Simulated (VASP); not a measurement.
# MgZn3S4 (P1) in VASP: single point with PBEsol

Aim: the single point of MgZn3S4 with PBEsol.

Everything below comes from runs of VASP 6.6.1. Logs are shortened: lines on timing, memory, paths and dates and some standing lists are left out, and cuts for length are marked.

## Step 1: The cell of the first run

The typed cell holds 8 atoms: a = 5.455 Å, b = 5.455 Å, c = 5.455 Å, α = 90.00°, β = 90.00°, γ = 90.00°.

## Step 2: Single point, PBEsol

Input file INCAR:

```
  PREC = Accurate
  ENCUT = 520
  EDIFF = 1E-6
  ISMEAR = 0
  SIGMA = 0.01
  LREAL = False
  LASPH = True
  NELM = 100
  ALGO = Normal
  ISIF = 2
  LWAVE = False
  LCHARG = True
  GGA = PS
  LELF = True
  LVHAR = True
  NBANDS = 41
```

Input file KPOINTS:

```
Automatic mesh
0
Gamma
  2 2 2
```

Input file POSCAR:

```
MgZn3S4
1.0
    5.4547994700      0.0000000000      0.0000000000
    0.0000000000      5.4547994700      0.0000000000
    0.0000000000      0.0000000000      5.4547994700
Mg Zn S
1 3 4
Direct
    0.5065269613      0.4902572523      0.4959485706
    0.0024758014      0.0007485151      0.5072633770
   -0.0075278661      0.5072355116     -0.0046766155
    0.5044957226     -0.0088316720     -0.0006894846
    0.7622797177      0.7501667151      0.2463106128
    0.7647294869      0.2406062784      0.7787657499
    0.2417018274      0.7729468376      0.7507619707
    0.2294399651      0.2411736687      0.2368307042
```

Potentials or basis: VASP PAW PBE potentials, release 64 (Mg, Zn, S).

The run is started by

```sh
> cat potpaw_PBE.64/Mg/POTCAR potpaw_PBE.64/Zn/POTCAR potpaw_PBE.64/S/POTCAR > POTCAR
> mpirun -np 1 vasp_std > vasp.out
```

OUTCAR:

```text
PREC = Accurate
   ENCUT = 520
   EDIFF = 1E-6
   ISMEAR = 0
   LREAL = False
   LASPH = True
   NELM = 100
   ISIF = 2
   GGA = PS

 ion  position               nearest neighbor table
   1  0.507  0.490  0.496-   5 2.41   8 2.48   6 2.49   7 2.53
   2  0.002  0.001  0.507-   7 2.24   8 2.33   6 2.36   5 2.37
   3  0.992  0.507  0.995-   6 2.25   5 2.28   8 2.35   7 2.39
   4  0.504  0.991  0.999-   7 2.30   6 2.31   5 2.35   8 2.41
   5  0.762  0.750  0.246-   3 2.28   4 2.35   2 2.37   1 2.41
   6  0.765  0.241  0.779-   3 2.25   4 2.31   2 2.36   1 2.49
   7  0.242  0.773  0.751-   2 2.24   4 2.30   3 2.39   1 2.53
   8  0.229  0.241  0.237-   2 2.33   3 2.35   4 2.41   1 2.48

  LATTYP: Found a simple cubic cell.
 ALAT       =     5.4547994700

  Lattice vectors:

 A1 = (   5.4547994700,   0.0000000000,   0.0000000000)
 A2 = (   0.0000000000,   5.4547994700,   0.0000000000)
 A3 = (   0.0000000000,   0.0000000000,   5.4547994700)

Analysis of symmetry for initial positions (statically):
=====================================================================
 Subroutine PRICEL returns:
 Original cell was already a primitive cell.

 Routine SETGRP: Setting up the symmetry group for a
 simple cubic supercell.

 Subroutine GETGRP returns: Found  1 space group operations
 (whereof  1 operations were pure point group operations)
 out of a pool of 48 trial point group operations.

The static configuration has the point symmetry C_1 .

Analysis of symmetry for dynamics (positions and initial velocities):
=====================================================================
 Subroutine PRICEL returns:
 Original cell was already a primitive cell.

 Routine SETGRP: Setting up the symmetry group for a
 simple cubic supercell.

 Subroutine GETGRP returns: Found  1 space group operations
 (whereof  1 operations were pure point group operations)
 out of a pool of 48 trial point group operations.

The dynamic configuration has the point symmetry C_1 .

 Subroutine INISYM returns: Found  1 space group operations
 (whereof  1 operations are pure point group operations),
 and found     1 'primitive' translations

[... 89 lines left out ...]
   EDIFF  = 0.1E-05   stopping-criterion for ELM
   LREAL  =      F    real-space projection
   EDIFFG = 0.1E-04   stopping-criterion for IOM
   NSW    =      0    number of steps for IOM
   IBRION =     -1    ionic relax: 0-MD 1-quasi-New 2-CG
   NFREE  =      0    steps in history (QN), initial steepest desc. (CG)
   ISIF   =      2    stress and relaxation
   ISYM   =      2    0-nonsym 1-usesym 2-fastsym
   POTIM  = 0.5000    time-step for ionic-motion
   TEBEG  =    0.0;   TEEND  =   0.0 temperature during run
   PSTRESS=    0.0 pullay stress
   NELECT =      62.0000    total number of electrons
   NUPDOWN=      -1.0000    fix difference up-down
   EMIN   =  10.00;   EMAX   =-10.00  energy-range for DOS
   EFERMI =   0.00;   METHOD = LEGACY
   ISMEAR =     0;   SIGMA  =   0.01  broadening in eV -4-tet -1-fermi 0-gaus
   EFERMI_NEDOS =   21; number of points for ismear=-14 and -15
   IALGO  =     38    algorithm
   IMIX   =      4    mixing-type and parameters
     AMIX     =   0.40;   BMIX     =  1.00
     AMIX_MAG =   1.60;   BMIX_MAG =  1.00
  volume/ion in A,a.u.               =      20.29       136.91
  Fermi-wavevector in a.u.,A,eV,Ry     =   1.187845  2.244702 19.197505  1.410977
  Thomas-Fermi vector in A             =   2.323988
   LORBIT       =      0    0 simple, 1 ext, 2 COOP (PROOUT), +10 PAW based schemes
   GGA     = PS    functional components
   LHFCALC =     F    Hartree Fock is set to
   AEXX    =    0.0000 exact exchange contribution
   IVDW    =     0    specifies the selected vdW correction
   LEPSILON=     F    determine dielectric tensor
   LRPA    =     F    only Hartree local field effects (RPA)
 non-spin polarized calculation
 Gauss-broadening in eV      SIGMA  =   0.01
  energy-cutoff  :      520.00
  volume of cell :      162.31
 maximum number of plane-waves:      4416
 NGX is ok and might be reduce to    42
   NGX = 21   NGY = 21   NGZ = 21

 number of electron      62.0000013 magnetization

 Free energy of the ion-electron system (eV)
  ---------------------------------------------------
  ext. energy  EPLUGINS =         0.00000000
  ---------------------------------------------------
  free energy    TOTEN  =       -31.23864466 eV

  energy without entropy =      -31.23864466  energy(sigma->0) =      -31.23864466

 E-fermi :   2.0530     XC(G=0):  -9.5269

 val. band max:        1.9499709743   @ k =   0.0000   0.0000   0.0000
 cond. band min:       4.0802147505   @ k =   0.0000   0.0000   0.0000
 fundamental gap:      2.1302437761
 Fermi energy:         2.0530165039

 k-point     1 :       0.0000    0.0000    0.0000
  band No.  band energies     occupation
      1     -10.9118      2.00000
      2      -9.7528      2.00000
      3      -9.7295      2.00000
      4      -9.5209      2.00000
      5      -4.3263      2.00000
      6      -4.2913      2.00000
[... 341 lines left out ...]
     40       8.8415      0.00000
     41       9.0565      0.00000

------------------------ aborting loop because EDIFF is reached ----------------------------------------

  FORCE on cell =-STRESS in cart. coord.  units (eV):
  Direction    XX          YY          ZZ          XY          YZ          ZX
  --------------------------------------------------------------------------------------
  -------------------------------------------------------------------------------------
  Total       -0.2784645     -0.2038216     -0.2900431      0.3220110     -0.1405977      0.6490597
  in kB       -2.7488058     -2.0119831     -2.8631012      3.1786662     -1.3878817      6.4070609
  external PRESSURE =      -2.5412967 kB  Pullay stress =       0.0000000 kB

 VOLUME and BASIS-vectors are now :
 -----------------------------------------------------------------------------
  energy-cutoff  :      520.00
  volume of cell :      162.31
      direct lattice vectors                 reciprocal lattice vectors
     5.454799470  0.000000000  0.000000000     0.183324796  0.000000000  0.000000000
     0.000000000  5.454799470  0.000000000     0.000000000  0.183324796  0.000000000
     0.000000000  0.000000000  5.454799470     0.000000000  0.000000000  0.183324796

 POSITION                                       TOTAL-FORCE (eV/Angst)
 -----------------------------------------------------------------------------------
      2.76300      2.67426      2.70530        -0.331919     -0.101461      0.239609
      0.01351      0.00408      2.76702        -0.296422      0.330082     -0.356543
      5.41374      2.76687      5.42929         0.600609      0.192765      0.100121
      2.75192      5.40662      5.45104        -0.212551      0.173699      0.363110
      4.15808      4.09201      1.34358        -0.270331      0.347167      0.184391
      4.17145      1.31246      4.24801        -0.503192     -0.031665     -0.927723
      1.31843      4.21627      4.09526         0.437512     -1.004235      0.208608
      1.25155      1.31555      1.29186         0.576294      0.093648      0.188427
 -----------------------------------------------------------------------------------
    total drift:                                0.002488      0.001202     -0.001232

  FREE ENERGIE OF THE ION-ELECTRON SYSTEM (eV)
  ---------------------------------------------------
  free  energy   TOTEN  =       -31.2386446619 eV

  energy  without entropy=      -31.2386446619  energy(sigma->0) =      -31.23864466
```

stdout:

```text
POSCAR found type information on POSCAR MgZnS
 POSCAR found :  3 types and       8 ions
 scaLAPACK will be used
 -----------------------------------------------------------------------------
|                                                                             |
|                                                                             |
|     You enforced a specific xc type in the INCAR file but a different       |
|     I HOPE YOU KNOW WHAT YOU ARE DOING!                                     |
|                                                                             |
 -----------------------------------------------------------------------------

 LDA part: xc-table for (Slater+PW92), standard interpolation
 POSCAR, INCAR and KPOINTS ok, starting setup
 FFT: planning ... GRIDC
 FFT: planning ... GRID_SOFT
 FFT: planning ... GRID
 WAVECAR not read
 entering main loop
```

It took 2.1 min on 1 thread of Intel Xeon 8259CL, shared host; peak memory 0.27 GiB.

Results:

```
Free energy            : -31.2386 eV
Pressure               : -0.3 GPa
Largest force          : 1.115 eV/Å
Band gap on the k mesh : 2.13 eV
```

Forces on the atoms (eV/Å):
```
Mg  -0.332 -0.101  0.240
Zn  -0.296  0.330 -0.357
Zn   0.601  0.193  0.100
Zn  -0.213  0.174  0.363
S   -0.270  0.347  0.184
S   -0.503 -0.032 -0.928
S    0.438 -1.004  0.209
S    0.576  0.094  0.188
```

Levels at points of the mesh, in eV from the valence-band top:
```csv
k point,band 28,band 29,band 30,band 31,band 32,band 33,band 34,band 35
"(0.00, 0.00, 0.00)",-1.96,-0.08,-0.04,0.00,2.13,3.08,3.26,3.33
"(0.50, 0.00, 0.00)",-1.45,-1.40,-0.85,-0.83,4.22,4.35,4.65,5.02
"(0.00, 0.50, 0.00)",-1.38,-1.35,-0.88,-0.87,4.21,4.33,4.63,5.14
"(0.00, 0.00, 0.50)",-1.38,-1.36,-0.90,-0.84,4.22,4.34,4.67,5.06
"(0.50, 0.50, 0.00)",-1.02,-0.85,-0.75,-0.69,4.57,4.73,5.25,5.39
"(0.00, 0.50, 0.50)",-1.04,-0.85,-0.80,-0.65,4.58,4.69,5.21,5.46
"(0.50, 0.00, 0.50)",-1.05,-0.81,-0.75,-0.70,4.58,4.75,5.24,5.28
"(0.50, 0.50, 0.50)",-0.70,-0.69,-0.67,-0.61,3.18,3.23,3.26,4.52
```

Caveat: the k points lie up to 0.58 Å⁻¹ apart; the PAW data sets were made with another functional, which shifts forces and pressure a little.
